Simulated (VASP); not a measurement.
# MgScAlO4 (R3m) in VASP: single point with PBEsol

Aim: the single point of MgScAlO4 with PBEsol.

All numbers are computed with VASP 6.6.1; they aren't measurements. Logs are shortened: lines on timing, memory, paths and dates and some standing lists are left out, and cuts for length are marked.

### 1 The cell of the first run

It takes space group R3m (No. 160, trigonal). Conventional cell: a = 3.240 Å, b = 3.240 Å, c = 24.826 Å, α = 90.00°, β = 90.00°, γ = 120.00°. Within 2.6 Å of Mg (site symmetry 3m) lie 5 O at 1.95 to 2.40 Å. Within 2.9 Å of Sc (site symmetry 3m) lie 7 O at 2.13 to 2.88 Å. Within 2.5 Å of Al (site symmetry 3m) lie 5 O at 1.85 to 1.87 Å. Within 2.5 Å of O (site symmetry 3m) lie 3 Al at 1.87 Å and 1 Mg at 2.40 Å. Within 2.5 Å of O (site symmetry 3m) lie 1 Al at 1.87 Å and 3 Mg at 1.95 Å. Within 2.6 Å of O (site symmetry 3m) lie 1 Mg at 1.98 Å and 3 Sc at 2.13 Å. Within 2.5 Å of O (site symmetry 3m) lie 1 Al at 1.85 Å and 3 Sc at 2.13 Å.

### 2 Single point, PBEsol

The input, INCAR:

```
SYSTEM = MgScAlO4
PREC = Accurate ; ENCUT = 520
EDIFF = 1E-6 ; ISMEAR = 0
SIGMA = 0.01 ; LREAL = .FALSE.
LASPH = .TRUE. ; NELM = 80
ALGO = Normal ; ISIF = 2
LWAVE = .FALSE. ; LCHARG = .FALSE.
GGA = PS ; NBANDS = 29
```

The input, KPOINTS:

```
Automatic mesh
0
G
  6 6 6
  0 0 0
```

The input, POSCAR:

```
MgScAlO4
1.0
    1.6197596269      0.9351686566      8.2752767427
   -1.6197596269      0.9351686566      8.2752767427
    0.0000000000     -1.8703373132      8.2752767427
Mg Sc Al O
1 1 1 4
Direct
    0.7826189187      0.7826189187      0.7826189187
    0.9953332584      0.9953332584      0.9953332584
    0.2133732892      0.2133732892      0.2133732892
    0.8794161987      0.8794161987      0.8794161987
    0.1381028386      0.1381028386      0.1381028386
    0.7028558352      0.7028558352      0.7028558352
    0.2879963213      0.2879963213      0.2879963213
```

Potentials or basis: VASP PAW PBE potentials, release 64 (Mg, Sc_sv, Al, O).

The run is started by

```console
$ cat potpaw_PBE.64/Mg/POTCAR potpaw_PBE.64/Sc_sv/POTCAR potpaw_PBE.64/Al/POTCAR potpaw_PBE.64/O/POTCAR > POTCAR
$ mpirun -np 1 vasp_std > vasp.out
```

OUTCAR:

```text
SYSTEM = MgScAlO4
   PREC = Accurate
   ENCUT = 520
   EDIFF = 1E-6
   ISMEAR = 0
   LREAL = .FALSE.
   LASPH = .TRUE.
   NELM = 80
   ISIF = 2
   GGA = PS

 ion  position               nearest neighbor table
   1  0.783  0.783  0.783-   5 1.95   5 1.95   5 1.95   6 1.98   4 2.40   3 3.06   3 3.06   3 3.06
                             2 3.53   2 3.53   2 3.53
   2  0.995  0.995  0.995-   7 2.13   7 2.13   7 2.13   6 2.13   6 2.13   6 2.13   1 3.53   1 3.53
                             1 3.53
   3  0.213  0.213  0.213-   7 1.85   5 1.87   4 1.87   4 1.87   4 1.87   1 3.06   1 3.06   1 3.06

   4  0.879  0.879  0.879-   3 1.87   3 1.87   3 1.87   1 2.40
   5  0.138  0.138  0.138-   3 1.87   1 1.95   1 1.95   1 1.95
   6  0.703  0.703  0.703-   1 1.98   2 2.13   2 2.13   2 2.13
   7  0.288  0.288  0.288-   3 1.85   2 2.13   2 2.13   2 2.13

  LATTYP: Found a trigonal (rhomboedric) cell.
 ALAT       =     8.4840065319
 COS(alpha) =     0.9270997283

  Lattice vectors:

 A1 = (   1.6197596269,   0.9351686566,   8.2752767427)
 A2 = (  -1.6197596269,   0.9351686566,   8.2752767427)
 A3 = (   0.0000000000,  -1.8703373132,   8.2752767427)

Analysis of symmetry for initial positions (statically):
=====================================================================
 Subroutine PRICEL returns:
 Original cell was already a primitive cell.

 Routine SETGRP: Setting up the symmetry group for a
 trigonal (rhombohedral) supercell.

 Subroutine GETGRP returns: Found  6 space group operations
 (whereof  6 operations were pure point group operations)
 out of a pool of 12 trial point group operations.

The static configuration has the point symmetry C_3v.

Analysis of symmetry for dynamics (positions and initial velocities):
=====================================================================
 Subroutine PRICEL returns:
 Original cell was already a primitive cell.

 Routine SETGRP: Setting up the symmetry group for a
 trigonal (rhombohedral) supercell.

 Subroutine GETGRP returns: Found  6 space group operations
 (whereof  6 operations were pure point group operations)
 out of a pool of 12 trial point group operations.

The dynamic configuration has the point symmetry C_3v.

 Subroutine INISYM returns: Found  6 space group operations
 (whereof  6 operations are pure point group operations),
 and found     1 'primitive' translations

----------------------------------------------------------------------------------------

                                     Primitive cell

  volume of cell :      75.2098

  direct lattice vectors                    reciprocal lattice vectors
     1.619759627  0.935168657  8.275276743     0.308687778  0.178220972  0.040280627
    -1.619759627  0.935168657  8.275276743    -0.308687778  0.178220972  0.040280627
     0.000000000 -1.870337313  8.275276743     0.000000000 -0.356441943  0.040280627

  length of vectors
     8.484006532  8.484006532  8.484006532     0.358710730  0.358710730  0.358710730

  position of ions in fractional coordinates (direct lattice)
     0.782618919  0.782618919  0.782618919
     0.995333258  0.995333258  0.995333258
     0.213373289  0.213373289  0.213373289
     0.879416199  0.879416199  0.879416199
     0.138102839  0.138102839  0.138102839
     0.702855835  0.702855835  0.702855835
     0.287996321  0.287996321  0.287996321

  ion indices of the primitive-cell ions
   primitive index   ion index
                 1           1
                 2           2
                 3           3
                 4           4
                 5           5
                 6           6
                 7           7

----------------------------------------------------------------------------------------

 KPOINTS: Automatic mesh

Automatic generation of k-mesh.
 Grid dimensions read from file:
 generate k-points for:    6    6    6

 Generating k-lattice:

  Cartesian coordinates                     Fractional coordinates (reciprocal lattice)
     0.051447963  0.029703495  0.006713438     0.166666667 -0.000000000 -0.000000000
    -0.051447963  0.029703495  0.006713438    -0.000000000  0.166666667 -0.000000000
     0.000000000 -0.059406991  0.006713438    -0.000000000 -0.000000000  0.166666667

  Length of vectors
     0.059785122  0.059785122  0.059785122

  Shift w.r.t. Gamma in fractional coordinates (k-lattice)
     0.000000000  0.000000000  0.000000000

 Subroutine IBZKPT returns following result:
 ===========================================

 Found     32 irreducible k-points:

 Following reciprocal coordinates:
            Coordinates               Weight
  0.000000  0.000000  0.000000      1.000000
  0.166667 -0.000000  0.000000      6.000000
  0.333333 -0.000000  0.000000      6.000000
  0.500000  0.000000 -0.000000      3.000000
  0.166667  0.166667  0.000000      6.000000
  0.333333  0.166667 -0.000000     12.000000
[... 16 lines left out ...]
  0.500000  0.500000  0.166667      6.000000
 -0.333333  0.500000  0.166667     12.000000
 [... further k-points ...]
   k-points           NKPTS =     32   k-points in BZ     NKDIM =     32   number of bands    NBANDS=     29
   number of dos      NEDOS =    301   number of ions     NIONS =      7
   total plane-waves  NPLWV = 262144
   dimension x,y,z NGX =    64 NGY =   64 NGZ =   64
   dimension x,y,z NGXF=   128 NGYF=  128 NGZF=  128
   ions per type =               1   1   1   4
   NGX,Y,Z   is equivalent  to a cutoff of  12.54, 12.54, 12.54 a.u.
   NGXF,Y,Z  is equivalent  to a cutoff of  25.08, 25.08, 25.08 a.u.
 SYSTEM =  MgScAlO4
   PREC   = accura    normal or accurate (medium, high low for compatibility)
   ISTART =      0    job   : 0-new  1-cont  2-samecut
   ICHARG =      2    charge: 1-file 2-atom 10-const
   ISPIN  =      1    spin polarized calculation?
   LNONCOLLINEAR =      F non collinear calculations
   LSORBIT =      F    spin-orbit coupling
   LASPH  =      T    aspherical Exc in radial PAW
   ENCUT  =  520.0 eV  38.22 Ry    6.18 a.u.  15.77 15.77 15.77*2*pi/ulx,y,z
   NELM   =     80;   NELMIN=  2; NELMDL= -5     # of ELM steps
   EDIFF  = 0.1E-05   stopping-criterion for ELM
   LREAL  =      F    real-space projection
   EDIFFG = 0.1E-04   stopping-criterion for IOM
   NSW    =      0    number of steps for IOM
   IBRION =     -1    ionic relax: 0-MD 1-quasi-New 2-CG
   NFREE  =      0    steps in history (QN), initial steepest desc. (CG)
   ISIF   =      2    stress and relaxation
   ISYM   =      2    0-nonsym 1-usesym 2-fastsym
   POTIM  = 0.5000    time-step for ionic-motion
   TEBEG  =    0.0;   TEEND  =   0.0 temperature during run
   PSTRESS=    0.0 pullay stress
   NELECT =      40.0000    total number of electrons
   NUPDOWN=      -1.0000    fix difference up-down
   EMIN   =  10.00;   EMAX   =-10.00  energy-range for DOS
   EFERMI =   0.00;   METHOD = LEGACY
   ISMEAR =     0;   SIGMA  =   0.01  broadening in eV -4-tet -1-fermi 0-gaus
   EFERMI_NEDOS =   21; number of points for ismear=-14 and -15
   IALGO  =     38    algorithm
   IMIX   =      4    mixing-type and parameters
     AMIX     =   0.40;   BMIX     =  1.00
     AMIX_MAG =   1.60;   BMIX_MAG =  1.00
  volume/ion in A,a.u.               =      10.74        72.51
  Fermi-wavevector in a.u.,A,eV,Ry     =   1.326386  2.506507 23.936742  1.759301
  Thomas-Fermi vector in A             =   2.455777
   LORBIT       =      0    0 simple, 1 ext, 2 COOP (PROOUT), +10 PAW based schemes
   GGA     = PS    functional components
   LHFCALC =     F    Hartree Fock is set to
   AEXX    =    0.0000 exact exchange contribution
   IVDW    =     0    specifies the selected vdW correction
   LEPSILON=     F    determine dielectric tensor
   LRPA    =     F    only Hartree local field effects (RPA)
 non-spin polarized calculation
 Gauss-broadening in eV      SIGMA  =   0.01
  energy-cutoff  :      520.00
  volume of cell :       75.21
 maximum number of plane-waves:      2060
   NGX = 31   NGY = 31   NGZ = 31

 number of electron      40.0000001 magnetization

 Free energy of the ion-electron system (eV)
  ---------------------------------------------------
  ext. energy  EPLUGINS =         0.00000000
  ---------------------------------------------------
  free energy    TOTEN  =       -55.36952317 eV

  energy without entropy =      -55.36952317  energy(sigma->0) =      -55.36952317

 E-fermi :   3.1737     XC(G=0): -10.9852

 val. band max:        3.1165964690   @ k =   0.3333   0.3333   0.1667
 cond. band min:       7.4098933316   @ k =   0.0000   0.0000   0.0000
 fundamental gap:      4.2932968627
 Fermi energy:         3.1736640094

 k-point     1 :       0.0000    0.0000    0.0000
  band No.  band energies     occupation
      1     -43.7530      2.00000
      2     -22.6601      2.00000
      3     -22.2748      2.00000
      4     -22.2748      2.00000
      5     -15.0261      2.00000
      6     -13.3992      2.00000
[... 21 lines left out ...]
     28      11.9264      0.00000
     29      12.9365      0.00000

 k-point     2 :       0.1667   -0.0000    0.0000
  band No.  band energies     occupation
      1     -43.7384      2.00000
      2     -22.6218      2.00000
      3     -22.4305      2.00000
      4     -22.3004      2.00000
      5     -14.8264      2.00000
      6     -13.2151      2.00000
[... 21 lines left out ...]
     28      12.4786      0.00000
     29      13.8272      0.00000

 k-point     3 :       0.3333   -0.0000    0.0000
  band No.  band energies     occupation
      1     -43.7091      2.00000
      2     -22.7313      2.00000
      3     -22.5345      2.00000
      4     -22.3512      2.00000
      5     -14.3672      2.00000
      6     -12.9747      2.00000
[... 21 lines left out ...]
     28      13.2127      0.00000
     29      13.7960      0.00000

 k-point     4 :       0.5000    0.0000   -0.0000
  band No.  band energies     occupation
      1     -43.6943      2.00000
      2     -22.8689      2.00000
      3     -22.4943      2.00000
      4     -22.3764      2.00000
      5     -14.0756      2.00000
      6     -13.0024      2.00000
[... 597 lines left out ...]
     28      13.5378      0.00000
     29      13.8652      0.00000

 k-point    23 :       0.5000    0.5000    0.1667
  band No.  band energies     occupation
      1     -43.7091      2.00000
      2     -22.7312      2.00000
      3     -22.5345      2.00000
      4     -22.3512      2.00000
      5     -14.3630      2.00000
      6     -13.0292      2.00000
[... 21 lines left out ...]
     28      13.1924      0.00000
     29      14.0480      0.00000

 k-point    24 :      -0.3333    0.5000    0.1667
  band No.  band energies     occupation
      1     -43.6944      2.00000
      2     -22.7878      2.00000
      3     -22.5038      2.00000
      4     -22.4569      2.00000
      5     -14.0824      2.00000
      6     -12.9122      2.00000
[... 21 lines left out ...]
     28      13.5726      0.00000
     29      13.7543      0.00000

 [... further k-points ...]
[... 5 lines left out ...]
  --------------------------------------------------------------------------------------
  -------------------------------------------------------------------------------------
  Total        0.1991922      0.1991922      0.1452119     -0.0000000      0.0000000      0.0000000
  in kB        4.2433480      4.2433480      3.0934169     -0.0000000      0.0000000      0.0000000
  external PRESSURE =       3.8600376 kB  Pullay stress =       0.0000000 kB

 VOLUME and BASIS-vectors are now :
 -----------------------------------------------------------------------------
  energy-cutoff  :      520.00
  volume of cell :       75.21
      direct lattice vectors                 reciprocal lattice vectors
     1.619759627  0.935168657  8.275276743     0.308687778  0.178220972  0.040280627
    -1.619759627  0.935168657  8.275276743    -0.308687778  0.178220972  0.040280627
     0.000000000 -1.870337313  8.275276743     0.000000000 -0.356441943  0.040280627

 POSITION                                       TOTAL-FORCE (eV/Angst)
 -----------------------------------------------------------------------------------
      0.00000      0.00000     19.42916         0.000000     -0.000000     -0.006652
      0.00000      0.00000     24.70997         0.000000     -0.000000      0.007424
      0.00000      0.00000      5.29717         0.000000      0.000000      0.004361
      0.00000      0.00000     21.83224         0.000000      0.000000     -0.009310
      0.00000      0.00000      3.42852         0.000000      0.000000     -0.020170
      0.00000      0.00000     17.44898         0.000000      0.000000      0.084676
      0.00000      0.00000      7.14975         0.000000      0.000000     -0.060329
 -----------------------------------------------------------------------------------
    total drift:                               -0.000000     -0.000000      0.001077

  FREE ENERGIE OF THE ION-ELECTRON SYSTEM (eV)
  ---------------------------------------------------
  free  energy   TOTEN  =       -55.3695231697 eV

  energy  without entropy=      -55.3695231697  energy(sigma->0) =      -55.36952317
```

Wall time 12 min (1 thread of Intel Xeon 8259CL, shared host); peak memory 0.57 GiB.

Results:

```
Free energy            : -55.3695 eV
Pressure               : 0.4 GPa
Largest force          : 0.085 eV/Å
Band gap on the k mesh : 4.29 eV
```

Forces on the atoms (eV/Å):
```
Mg   0.000  0.000 -0.007
Sc   0.000  0.000  0.007
Al   0.000  0.000  0.004
O    0.000  0.000 -0.009
O    0.000  0.000 -0.020
O    0.000  0.000  0.085
O    0.000  0.000 -0.060
```

Levels at points of the mesh, in eV from the valence-band top:
```csv
k point,band 16,band 17,band 18,band 19,band 20,band 21,band 22,band 23,band 24,band 25
"(0.00, 0.00, 0.00)",-0.91,-0.91,-0.21,-0.21,0.00,4.29,4.99,4.99,5.63,7.07
"(0.50, 0.00, 0.00)",-1.54,-1.26,-1.06,-0.69,-0.24,4.58,5.68,6.13,6.99,7.63
"(0.50, 0.50, 0.00)",-1.48,-0.97,-0.93,-0.89,-0.47,4.59,5.73,6.13,6.95,7.65
"(0.50, 0.50, 0.50)",-0.89,-0.89,-0.63,-0.22,-0.22,4.82,5.00,5.00,5.63,6.23
```

Caveat: the PAW data sets were made with another functional, which shifts forces and pressure a little.
